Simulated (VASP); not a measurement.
# TaGa3 in VASP: reference runs

Reference runs on TaGa3: the cell as given.

Program: VASP 6.6.1. These are calculated values, not measurements. Logs are shortened: lines on timing, memory, paths and dates and some standing lists are left out, and cuts for length are marked.

## (1) The cell of the first run

The cell holds a slab with vacuum, 12 atoms: a = 3.796 Å, b = 3.796 Å, c = 25.880 Å, α = 90.00°, β = 90.00°, γ = 90.00°.

## (2) Single point, PBE (the (0 0 1) slab of TaGa3, cut from the database cell, not relaxed)

INCAR reads:

```
SYSTEM = TaGa3
  PREC = Accurate
  ENCUT = 520
  EDIFF = 1E-7
  ISMEAR = -1
  SIGMA = 0.05
  LREAL = .FALSE.
  LASPH = .TRUE.
  NELM = 60
  ALGO = Normal
  ISIF = 2
  LWAVE = .FALSE.
  LCHARG = .FALSE.
  LDIPOL = .TRUE.
  IDIPOL = 3
  DIPOL = 0.5 0.5 0.500
  GGA = PE
  NBANDS = 87
```

KPOINTS reads:

```
regular mesh
0
G
  7 7 1
  0 0 0
```

POSCAR reads:

```
TaGa3
1.0
    3.7960000000      0.0000000000      0.0000000000
    0.0000000000      3.7960000000      0.0000000000
    0.0000000000      0.0000000000     25.8800000000
Ga Ta
9 3
Direct
    0.5000000000      0.0000000000      0.2897990726
    0.0000000000      0.5000000000      0.2897990726
    0.0000000000      0.0000000000      0.3738794436
    0.0000000000      0.5000000000      0.4579598145
    0.5000000000      0.0000000000      0.4579598145
    0.5000000000      0.5000000000      0.5420401855
    0.5000000000      0.0000000000      0.6261205564
    0.0000000000      0.5000000000      0.6261205564
    0.0000000000      0.0000000000      0.7102009274
    0.5000000000      0.5000000000      0.3738794436
    0.0000000000      0.0000000000      0.5420401855
    0.5000000000      0.5000000000      0.7102009274
```

Potentials or basis: VASP PAW PBE potentials, release 64 (Ga_d, Ta_pv).

Command:

```console
cat potpaw_PBE.64/Ga_d/POTCAR potpaw_PBE.64/Ta_pv/POTCAR > POTCAR
mpirun -np 1 vasp_std > vasp.out
```

OUTCAR:

```text
SYSTEM = TaGa3
   PREC = Accurate
   ENCUT = 520
   EDIFF = 1E-7
   ISMEAR = -1
   LREAL = .FALSE.
   LASPH = .TRUE.
   NELM = 60
   ISIF = 2
   GGA = PE

 ion  position               nearest neighbor table
   1  0.500  0.000  0.290-   2 2.68   2 2.68   2 2.68   2 2.68  10 2.89  10 2.89   3 2.89   3 2.89

   2  0.000  0.500  0.290-   1 2.68   1 2.68   1 2.68   1 2.68   3 2.89  10 2.89  10 2.89   3 2.89

   3  0.000  0.000  0.374-  10 2.68  10 2.68  10 2.68  10 2.68   5 2.89   5 2.89   4 2.89   4 2.89
                             1 2.89   2 2.89   2 2.89   1 2.89
   4  0.000  0.500  0.458-   5 2.68   5 2.68   5 2.68   5 2.68   3 2.89  10 2.89  10 2.89   3 2.89
                             6 2.89   6 2.89  11 2.89  11 2.89
   5  0.500  0.000  0.458-   4 2.68   4 2.68   4 2.68   4 2.68  10 2.89   3 2.89  10 2.89   3 2.89
                             6 2.89   6 2.89  11 2.89  11 2.89
   6  0.500  0.500  0.542-  11 2.68  11 2.68  11 2.68  11 2.68   8 2.89   8 2.89   7 2.89   7 2.89
                             4 2.89   5 2.89   5 2.89   4 2.89
   7  0.500  0.000  0.626-   8 2.68   8 2.68   8 2.68   8 2.68   6 2.89  11 2.89  11 2.89   6 2.89
                             9 2.89   9 2.89  12 2.89  12 2.89
   8  0.000  0.500  0.626-   7 2.68   7 2.68   7 2.68   7 2.68  11 2.89   6 2.89  11 2.89   6 2.89
                             9 2.89   9 2.89  12 2.89  12 2.89
   9  0.000  0.000  0.710-  12 2.68  12 2.68  12 2.68  12 2.68   8 2.89   7 2.89   7 2.89   8 2.89

  10  0.500  0.500  0.374-   3 2.68   3 2.68   3 2.68   3 2.68   5 2.89   5 2.89   4 2.89   4 2.89
                             2 2.89   1 2.89   2 2.89   1 2.89
  11  0.000  0.000  0.542-   6 2.68   6 2.68   6 2.68   6 2.68   8 2.89   8 2.89   7 2.89   7 2.89
                             5 2.89   4 2.89   5 2.89   4 2.89
  12  0.500  0.500  0.710-   9 2.68   9 2.68   9 2.68   9 2.68   8 2.89   8 2.89   7 2.89   7 2.89

  LATTYP: Found a simple tetragonal cell.
 ALAT       =     3.7960000000
 C/A-ratio  =     6.8177028451

  Lattice vectors:

 A1 = (   3.7960000000,   0.0000000000,   0.0000000000)
 A2 = (   0.0000000000,   3.7960000000,   0.0000000000)
 A3 = (   0.0000000000,   0.0000000000,  25.8800000000)

Analysis of symmetry for initial positions (statically):
=====================================================================
 Subroutine PRICEL returns:
 Original cell was already a primitive cell.

 Routine SETGRP: Setting up the symmetry group for a
 simple tetragonal supercell.

 Subroutine GETGRP returns: Found  8 space group operations
 (whereof  8 operations were pure point group operations)
 out of a pool of 16 trial point group operations.

The static configuration has the point symmetry C_4v.

Analysis of symmetry for dynamics (positions and initial velocities):
=====================================================================
 Subroutine PRICEL returns:
 Original cell was already a primitive cell.

 Routine SETGRP: Setting up the symmetry group for a
 simple tetragonal supercell.

 Subroutine GETGRP returns: Found  8 space group operations
 (whereof  8 operations were pure point group operations)
 out of a pool of 16 trial point group operations.

The dynamic configuration has the point symmetry C_4v.

 Subroutine INISYM returns: Found  8 space group operations
 (whereof  8 operations are pure point group operations),
 and found     1 'primitive' translations

----------------------------------------------------------------------------------------

                                     Primitive cell

  volume of cell :     372.9209

  direct lattice vectors                    reciprocal lattice vectors
     3.796000000  0.000000000  0.000000000     0.263435195  0.000000000  0.000000000
     0.000000000  3.796000000  0.000000000     0.000000000  0.263435195  0.000000000
     0.000000000  0.000000000 25.880000000     0.000000000  0.000000000  0.038639876

  length of vectors
     3.796000000  3.796000000 25.880000000     0.263435195  0.263435195  0.038639876

  position of ions in fractional coordinates (direct lattice)
     0.500000000  0.000000000  0.289799073
     0.000000000  0.500000000  0.289799073
     0.000000000  0.000000000  0.373879444
     0.000000000  0.500000000  0.457959815
     0.500000000  0.000000000  0.457959815
     0.500000000  0.500000000  0.542040185
     0.500000000  0.000000000  0.626120556
     0.000000000  0.500000000  0.626120556
     0.000000000  0.000000000  0.710200927
     0.500000000  0.500000000  0.373879444
     0.000000000  0.000000000  0.542040185
     0.500000000  0.500000000  0.710200927

  ion indices of the primitive-cell ions
   primitive index   ion index
                 1           1
                 2           2
                 3           3
                 4           4
                 5           5
                 6           6
                 7           7
                 8           8
                 9           9
                10          10
                11          11
                12          12

----------------------------------------------------------------------------------------

 KPOINTS: regular mesh

Automatic generation of k-mesh.
 Grid dimensions read from file:
 generate k-points for:    7    7    1

 Generating k-lattice:

  Cartesian coordinates                     Fractional coordinates (reciprocal lattice)
     0.037633599  0.000000000  0.000000000     0.142857143  0.000000000  0.000000000
     0.000000000  0.037633599  0.000000000     0.000000000  0.142857143  0.000000000
     0.000000000  0.000000000  0.038639876     0.000000000  0.000000000  1.000000000

  Length of vectors
     0.037633599  0.037633599  0.038639876

  Shift w.r.t. Gamma in fractional coordinates (k-lattice)
     0.000000000  0.000000000  0.000000000

 Subroutine IBZKPT returns following result:
 ===========================================

 Found     10 irreducible k-points:

 Following reciprocal coordinates:
            Coordinates               Weight
  0.000000  0.000000  0.000000      1.000000
  0.142857  0.000000  0.000000      4.000000
  0.285714  0.000000  0.000000      4.000000
  0.428571  0.000000  0.000000      4.000000
  0.142857  0.142857  0.000000      4.000000
  0.285714  0.142857  0.000000      8.000000
  0.428571  0.142857  0.000000      8.000000
  0.285714  0.285714  0.000000      4.000000
  0.428571  0.285714  0.000000      8.000000
  0.428571  0.428571  0.000000      4.000000
   k-points           NKPTS =     10   k-points in BZ     NKDIM =     10   number of bands    NBANDS=     87
   number of dos      NEDOS =    301   number of ions     NIONS =     12
   total plane-waves  NPLWV = 150528
   dimension x,y,z NGX =    28 NGY =   28 NGZ =  192
   dimension x,y,z NGXF=    56 NGYF=   56 NGZF=  384
   ions per type =               9   3
   NGX,Y,Z   is equivalent  to a cutoff of  12.26, 12.26, 12.33 a.u.
   NGXF,Y,Z  is equivalent  to a cutoff of  24.53, 24.53, 24.67 a.u.
 SYSTEM =  TaGa3
   PREC   = accura    normal or accurate (medium, high low for compatibility)
   ISTART =      0    job   : 0-new  1-cont  2-samecut
   ICHARG =      2    charge: 1-file 2-atom 10-const
   ISPIN  =      1    spin polarized calculation?
   LNONCOLLINEAR =      F non collinear calculations
   LSORBIT =      F    spin-orbit coupling
   LASPH  =      T    aspherical Exc in radial PAW
   ENCUT  =  520.0 eV  38.22 Ry    6.18 a.u.   7.06  7.06 48.12*2*pi/ulx,y,z
   NELM   =     60;   NELMIN=  2; NELMDL= -5     # of ELM steps
   EDIFF  = 0.1E-06   stopping-criterion for ELM
   LREAL  =      F    real-space projection
   EDIFFG = 0.1E-05   stopping-criterion for IOM
   NSW    =      0    number of steps for IOM
   IBRION =     -1    ionic relax: 0-MD 1-quasi-New 2-CG
   NFREE  =      0    steps in history (QN), initial steepest desc. (CG)
   ISIF   =      2    stress and relaxation
   ISYM   =      2    0-nonsym 1-usesym 2-fastsym
   POTIM  = 0.5000    time-step for ionic-motion
   TEBEG  =    0.0;   TEEND  =   0.0 temperature during run
   PSTRESS=    0.0 pullay stress
   NELECT =     150.0000    total number of electrons
   NUPDOWN=      -1.0000    fix difference up-down
   EMIN   =  10.00;   EMAX   =-10.00  energy-range for DOS
   EFERMI =   0.00;   METHOD = LEGACY
   ISMEAR =    -1;   SIGMA  =   0.05  broadening in eV -4-tet -1-fermi 0-gaus
   EFERMI_NEDOS =   21; number of points for ismear=-14 and -15
   IALGO  =     38    algorithm
   IMIX   =      4    mixing-type and parameters
     AMIX     =   0.40;   BMIX     =  1.00
     AMIX_MAG =   1.60;   BMIX_MAG =  1.00
  volume/ion in A,a.u.               =      31.08       209.72
  Fermi-wavevector in a.u.,A,eV,Ry     =   1.208462  2.283662 19.869684  1.460381
  Thomas-Fermi vector in A             =   2.344069
   LORBIT       =      0    0 simple, 1 ext, 2 COOP (PROOUT), +10 PAW based schemes
   GGA     = PE    functional components
   LHFCALC =     F    Hartree Fock is set to
   AEXX    =    0.0000 exact exchange contribution
   IVDW    =     0    specifies the selected vdW correction
   LEPSILON=     F    determine dielectric tensor
   LRPA    =     F    only Hartree local field effects (RPA)
 non-spin polarized calculation
  energy-cutoff  :      520.00
  volume of cell :      372.92
 maximum number of plane-waves:     10093
   NGX = 15   NGY = 15   NGZ = 97

 dipolmoment           0.000000      0.000000      0.001185 electrons x Angstroem

 number of electron     150.0000145 magnetization

 dipolmoment           0.000000      0.000000     -0.002709 electrons x Angstroem

 Free energy of the ion-electron system (eV)
  ---------------------------------------------------
  ext. energy  EPLUGINS =         0.00000000
  ---------------------------------------------------
  free energy    TOTEN  =       -60.81943313 eV

  energy without entropy =      -60.77793410  energy(sigma->0) =      -60.79868361

 E-fermi :   1.5141     XC(G=0):  -6.9799

 val. band max:        1.5100233019   @ k =   0.2857   0.1429   0.0000
 cond. band min:       1.5166084756   @ k =   0.1429   0.0000   0.0000
 fundamental gap:      0.0065851737
 Fermi energy:         1.5141421714

 k-point     1 :       0.0000    0.0000    0.0000
  band No.  band energies     occupation
      1     -33.2036      2.00000
      2     -33.1731      2.00000
      3     -33.1731      2.00000
      4     -33.1060      2.00000
      5     -33.1060      2.00000
      6     -33.0636      2.00000
[... 79 lines left out ...]
     86       4.5153      0.00000
     87       4.7168      0.00000

 k-point     2 :       0.1429    0.0000    0.0000
  band No.  band energies     occupation
      1     -33.2028      2.00000
      2     -33.1836      2.00000
      3     -33.1727      2.00000
      4     -33.1165      2.00000
      5     -33.1055      2.00000
      6     -33.0627      2.00000
[... 709 lines left out ...]
     86       4.4726      0.00000
     87       4.8100      0.00000

 k-point    10 :       0.4286    0.4286    0.0000
  band No.  band energies     occupation
      1     -33.2178      2.00000
      2     -33.2172      2.00000
      3     -33.1958      2.00000
      4     -33.1510      2.00000
      5     -33.1504      2.00000
      6     -33.0537      2.00000
[... 79 lines left out ...]
     86       4.4089      0.00000
     87       4.5494      0.00000

------------------------ aborting loop because EDIFF is reached ----------------------------------------

 vacuum level on the upper side and lower side of the slab       (xc-potential included)        -0.028         0.000

  FORCE on cell =-STRESS in cart. coord.  units (eV):
  Direction    XX          YY          ZZ          XY          YZ          ZX
  --------------------------------------------------------------------------------------
  -------------------------------------------------------------------------------------
  Total        0.2788325      0.2788325      4.5211938      0.0000000      0.0000000      0.0000000
  in kB        1.1979462      1.1979462     19.4243739      0.0000000      0.0000000      0.0000000
  external PRESSURE =       7.2734221 kB  Pullay stress =       0.0000000 kB

 VOLUME and BASIS-vectors are now :
 -----------------------------------------------------------------------------
  energy-cutoff  :      520.00
  volume of cell :      372.92
      direct lattice vectors                 reciprocal lattice vectors
     3.796000000  0.000000000  0.000000000     0.263435195  0.000000000  0.000000000
     0.000000000  3.796000000  0.000000000     0.000000000  0.263435195  0.000000000
     0.000000000  0.000000000 25.880000000     0.000000000  0.000000000  0.038639876

 POSITION                                       TOTAL-FORCE (eV/Angst)
 -----------------------------------------------------------------------------------
      1.89800      0.00000      7.50000         0.000000      0.000000     -0.290739
      0.00000      1.89800      7.50000         0.000000      0.000000     -0.290739
      0.00000      0.00000      9.67600         0.000000      0.000000     -0.336689
      0.00000      1.89800     11.85200        -0.000000      0.000000      0.053948
      1.89800      0.00000     11.85200         0.000000      0.000000      0.053948
      1.89800      1.89800     14.02800         0.000000     -0.000000      0.084507
      1.89800      0.00000     16.20400         0.000000      0.000000      0.238166
      0.00000      1.89800     16.20400         0.000000      0.000000      0.238166
      0.00000      0.00000     18.38000        -0.000000      0.000000      1.786738
      1.89800      1.89800      9.67600         0.000000      0.000000      0.431782
      0.00000      0.00000     14.02800         0.000000      0.000000     -0.268212
      1.89800      1.89800     18.38000         0.000000      0.000000     -1.700876
 -----------------------------------------------------------------------------------
    total drift:                                0.000000      0.000000      0.000521

  FREE ENERGIE OF THE ION-ELECTRON SYSTEM (eV)
  ---------------------------------------------------
  free  energy   TOTEN  =       -60.8194331277 eV

  energy  without entropy=      -60.7779340960  energy(sigma->0) =      -60.79868361

 vacuum level on the upper side and lower side of the slab         5.944         5.979
```

Wall time 8.7 min (1 thread of Intel Xeon Platinum 8488C (Sapphire Rapids), shared host); peak memory 0.52 GiB.

Results:

```
Free energy            : -60.8194 eV
Largest force          : 1.787 eV/Å
Band gap on the k mesh : none (metal or under the smearing width)
```

Forces on the atoms (eV/Å):
```
Ga   0.000  0.000 -0.291
Ga   0.000  0.000 -0.291
Ga   0.000  0.000 -0.337
Ga   0.000  0.000  0.054
Ga   0.000  0.000  0.054
Ga   0.000  0.000  0.085
Ga   0.000  0.000  0.238
Ga   0.000  0.000  0.238
Ga   0.000  0.000  1.787
Ta   0.000  0.000  0.432
Ta   0.000  0.000 -0.268
Ta   0.000  0.000 -1.701
```
